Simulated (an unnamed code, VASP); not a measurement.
# Cross-check of TaN between VASP and the unnamed code

Wanted: the spread between two codes on one cell, functional and k mesh. The cell is taken from a series of runs on this material, whose earlier steps may have relaxed, scaled, displaced or heated it; both programs get it as it stands.

Program: the unnamed code. Level of theory: plane waves, with VASP 6.6.1 beside it; LDA. Results are calculated unless marked as measured.

## 1. Set-up

The structure is tetragonal, space group I4/mmm (No. 139). The conventional cell has a = 3.197 Å, b = 3.197 Å, c = 4.288 Å, α = 90.00°, β = 90.00°, γ = 90.00°. Nearest to N lie 6 Ta at 2.14 to 2.26 Å. Nearest to Ta lie 6 N at 2.14 to 2.26 Å. Farther neighbours and most contacts between anions are not listed.

Structure file:

```cif
data_structure
_symmetry_space_group_name_H-M 'I4/mmm'
_symmetry_Int_Tables_number 139
_cell_length_a 3.1972
_cell_length_b 3.1972
_cell_length_c 4.2878
_cell_angle_alpha 90.000
_cell_angle_beta 90.000
_cell_angle_gamma 90.000
_cell_volume 43.83
loop_
_atom_site_label
_atom_site_type_symbol
_atom_site_symmetry_multiplicity
_atom_site_Wyckoff_symbol
_atom_site_fract_x
_atom_site_fract_y
_atom_site_fract_z
_atom_site_occupancy
N1 N 2 a 0.00000 0.00000 0.00000 1
Ta1 Ta 2 b 0.00000 0.00000 0.50000 1
```

## 2. The unnamed code: zone-centre phonons, LDA

The unnamed code runs on its PAW soft_1 files.

Second derivatives magnify differences that forces hide, and they need a tight electronic threshold.

input.yaml reads:

```yaml
crystal:
  lattice:
    - [0.0, 2.2607604517, 2.1439088205]
    - [2.2607604517, 0.0, 2.1439088205]
    - [2.2607604517, 2.2607604517, 0.0]
  atoms:
    - { symbol: "N", position: [0.0, 0.0, 0.0] }
    - { symbol: Ta, position: [0.5, 0.5, 0.5] }
kpoints:
  mp_grid: { grid: [16, 16, 16] }
hamiltonian:
  xc: lda
  pseudopotentials: { kind: paw, paw: { folder: soft_1 }, xc_functional: pbe }
scf:
  occupations: { method: methfessel_paxton, width: 0.2 }
output:
  eigenvalues: true
phonons:
  method: dfpt
```

The run is started by

```console
$ dft run input.yaml --threads 4 --pin off --max-ram 10240MiB --backend cpu --events-out ev --progress --plain --runs-dir out
```

Numbers of over 12 decimals in the logs are rounded to 6 here.

What it wrote:

```text
zone centre: on kpoints.mp_grid the ground state, and the responses unless they are solved on pairs of k-points, stand on 621 of the mesh's 4096 k-points, reduced under 8 symmetry operations, with k and −k counted as one. Each operation leaves every solved displacement unchanged or reverses it
Engine: dft, aarch64-unknown-linux-gnu
Pseudopotentials: kind: paw
Pseudopotential: N, paw, valence charge 5, recommended cutoff 420 eV (normal), soft_1/N.paw
Pseudopotential: Ta, paw, valence charge 13, recommended cutoff 420 eV (normal), soft_1/Ta.paw
Functional definition: SPW92
  exchange = slater_x
  correlation = pw_c
Crystal: 2 atoms, lattice volume = 21.915 Å³
Basis set: ecut = 420 eV, 427 PW (Γ), exchange–correlation on 48×48×48 points (8 copies of the dense FFT grid, shifted against one another)
Bands: 13, of which v1, the nominal top of the filled ones, is band 9 counted from 1 (8 counted from 0)
Symmetry: 16 space group operations
k-points: 621 of 4096 (irreducible under 8 space group operations)
Non-local potential: N, projectors of the file, l = 0: 2, l = 1: 2, l = 2: 1
Non-local potential: Ta, projectors of the file, l = 0: 3, l = 1: 2, l = 2: 2, l = 3: 1
PAW form: soft (Blöchl's): semilocal exchange-correlation on the pseudo side does not see the compensation charge
PAW frozen core: N, regenerated for the run's functional, and the local potential with it (the file was generated under x = pbe(κ = 0.804, μ = 0.219515), c = pbe(β = 0.066725))
PAW frozen core: Ta, regenerated for the run's functional, and the local potential with it (the file was generated under x = pbe(κ = 0.804, μ = 0.219515), c = pbe(β = 0.066725))
PAW one-centre angular grid: N, 110 points (default); XC on 64 Gauss nodes
PAW one-centre angular grid: Ta, 590 points (default); XC on 64 Gauss nodes
Initial density: superposition of atomic densities (chi_scale 0.1, normalization cell, long waves kept (reshape's long-wave potential 0.00 eV rms))
Initial wavefunctions: pseudopotential atomic-orbital guess
Functional: x = slater, c = lda
SCF iter   1: F=—  HF=-10059.409158 eV  |F-HF|=—  |Δ(HF+E_count)|=         —  Δρ=4.63e-2  dr2=4.51e-1  ethr=3.10e-3  ⟨swp⟩=5.0  Hψ=86438  notcnv=0
automatic band count: the SCF goes on with 17 bands, as 13 were too few: the levels above may hold too much charge
preconditioner: auto → none  [metal: Δε(μ)=0.004 eV  Ē_g=15.375 eV  σ=0.200 eV  W_gap=0.02  n_scr=8 (ndim 8)  ℏωp=25.1 eV  f_vac=0.000  D(μ)=0.84/eV (n_scr^D=8)  sad-step TF]
SCF iter   2: F=—  HF=-10059.371197 eV  |F-HF|=—  |Δ(HF+E_count)|=   3.80e-2  S|Δr|=    0.00e0  Δρ=3.23e-2  dr2=2.59e-1  ethr=2.51e-3  ⟨swp⟩=1.0  Hψ=15525  notcnv=0
SCF iter   3: F=—  HF=-10059.308736 eV  |F-HF|=—  |Δ(HF+E_count)|=   6.25e-2  S|Δr|=    0.00e0  Δρ=2.92e-3  dr2=4.26e-4  ethr=1.44e-3  ⟨swp⟩=2.4  Hψ=13425  notcnv=0
SCF iter   4: F=—  HF=-10059.308755 eV  |F-HF|=—  |Δ(HF+E_count)|=   1.86e-5  S|Δr|=    0.00e0  Δρ=5.98e-4  dr2=9.11e-5  ethr=2.37e-6  ⟨swp⟩=2.6  Hψ=18646  notcnv=0  defer=673
SCF iter   5: F=—  HF=-10059.308738 eV  |F-HF|=—  |Δ(HF+E_count)|=   1.74e-5  S|Δr|=    0.00e0  Δρ=4.18e-5  dr2=2.84e-7  ethr=5.06e-7  ⟨swp⟩=1.9  Hψ=10910  notcnv=0  defer=673
SCF iter   6: F=—  HF=-10059.308737 eV  |F-HF|=—  |Δ(HF+E_count)|=   6.56e-7  S|Δr|=    0.00e0  Δρ=5.74e-6  dr2=3.71e-9  ethr=1.58e-9  ⟨swp⟩=2.3  Hψ=13257  notcnv=0  defer=742
SCF iter   7: F=—  HF=-10059.308737 eV  |F-HF|=—  |Δ(HF+E_count)|=  8.11e-10  S|Δr|=    0.00e0  Δρ=7.60e-7  dr2=6.92e-11  ethr=2.06e-11  ⟨swp⟩=2.2  Hψ=13035  notcnv=0  defer=742
SCF iter   8: F=-10059.308737 eV  HF=-10059.308737 eV  |F-HF|=5.46e-12  |Δ(HF+E_count)|=  9.09e-12  S|Δr|=    0.00e0  Δρ=7.31e-8  dr2=5.36e-13  ethr=1.00e-12  ⟨swp⟩=9.2  Hψ=47782  notcnv=0
SCF 1 converged in 8 iterations: F = -10059.308737 eV  dr2 = 5.36e-13
  greatest PAW one-centre occupation: 0.999 electrons in one spin orbital (limit 2), on the Ta atom at site 1 (counted from 0), in its partial waves of l = 0
DFPT response loops at Γ: preconditioner auto → Kerker (q_TF=auto, 2.640 Å⁻¹) (partly filled bands, converged f_vac=0.000); β = 1.00, the filter's whole step (`scf.mixing.beta` (0.50) is not read by the response loops under this deck's `scf.mixing.preconditioner`; to damp them name `kerker` or `kerker_dos`, under which they read `scf.mixing.beta`, and type it under 1.00, their step now; both keys bind the ground state too); Broyden in place of MSR1
SCF converged after 8 iterations
Stability not checked: this state was not tested for a lower state beside it, because cold or Methfessel-Paxton smearing, or corrected tetrahedra, fill the levels in a way that the test cannot read (fill_not_monotonic; see scf.lower_state_search)
Free energy (F): -10059.308737 eV
Harris-Foulkes:  -10059.308737 eV  (|F-HF|=5.46e-12)
Internal energy: -10059.308888 eV  (E = F + TS)
E sigma→0 (E₀):  -10059.308775 eV
Entropy (-TS):   0.000151 eV (0.076 meV/atom)
Fermi energy:    20.482930 eV
--- Per-component energies (eV) ---
  E_band       = -63.158743
  E_kinetic    = 522.786153
  E_local      = -598.594513  (includes V_loc(G=0)·N_el)
  E_nonlocal   = 30.133189
  E_hartree    = 210.371902
  E_xc         = -377.881955
  E_vxc        = -309.751503  (∫ρ·V_xc dr)
  E_paw        = -8176.397937  (= ΣΔE_a)
  E_vpaw       = -128.476752  (= ΣTr[D̂ρ^β])
  E_aug_tail   = 0.000893  (compensation charges beyond the density's cutoff)
  E_ewald      = -1670.065662
  E_core_change = 0.339041  (= ΣΔE_core)
  E_smearing   = 0.000151  (= −TS)
  E_closure    = -0.000000  (closes the sum)
  Σ components = -10059.308737   (vs F -10059.308737, Δ=0.00e0)
--- Band table (eV; the first three rows and the last of 621) ---
  k-point 0: bands = [... 5 lower, 16.7239, 16.7239, 16.9530, 18.2871, 18.2871, 18.8959, 20.1581, 20.2756, ... 4 higher]
  k-point 1: bands = [... 5 lower, 16.2539, 16.3788, 16.5913, 18.4684, 18.5168, 19.0139, 20.5264, 20.6662, ... 4 higher]
  k-point 2: bands = [... 5 lower, 15.2646, 15.6901, 15.8794, 18.8646, 18.9015, 19.2564, 21.4213, 21.5933, ... 4 higher]
  k-point 620: bands = [... 5 lower, 14.3891, 15.1962, 15.8150, 15.8150, 22.5300, 23.8810, 23.8810, 24.8606, ... 4 higher]
--- Phonons (Γ-DFPT): 4 representative perturbations + reference, on 621 of 4096 k-points (Σ response iterations 12) ---
  k mesh reduced under 8 symmetry operations, with k and −k counted as one. Each operation leaves every solved displacement unchanged or reverses it
  ASR residual: 4.927e-5 → 0.000e0 eV/Å²; symmetrization residual: 1.238e-6 eV/Å²
  ASR residual per site (eV/Å²): 9.82e-6 4.93e-5
  Γ frequencies (cm⁻¹): 0.00 0.00 0.00 253.80 253.80 466.92
  non-analytic LO–TO correction: not included (Born effective charges unavailable; polar crystals: no LO–TO splitting at Γ)
```

Elapsed: 21 s, on 4 threads of Arm Neoverse V1, shared host; peak memory 0.81 GiB.

Reading the cycles: dr2 is the Hartree energy of the density residual (eV), the measure of convergence; HF is the Harris–Foulkes estimate of the energy, which meets the free energy F at convergence.

(Part 1 of 2 ends here.)

[Lines on the potential files, build, host, timing and source positions are cut from VASP's logs without a mark.]

[Logs are printed without paths, hosts, clocks, repeated set-up lines and the standing remarks that a program may print on its own settings, such as how far it seeks lower states.]

[Hosts, paths, dates, database ids (printed as entryN), source tags and the programs' standing remarks are cut or masked in the printed files.]

[VASP runs that did not converge can be left out without a line of their own.]
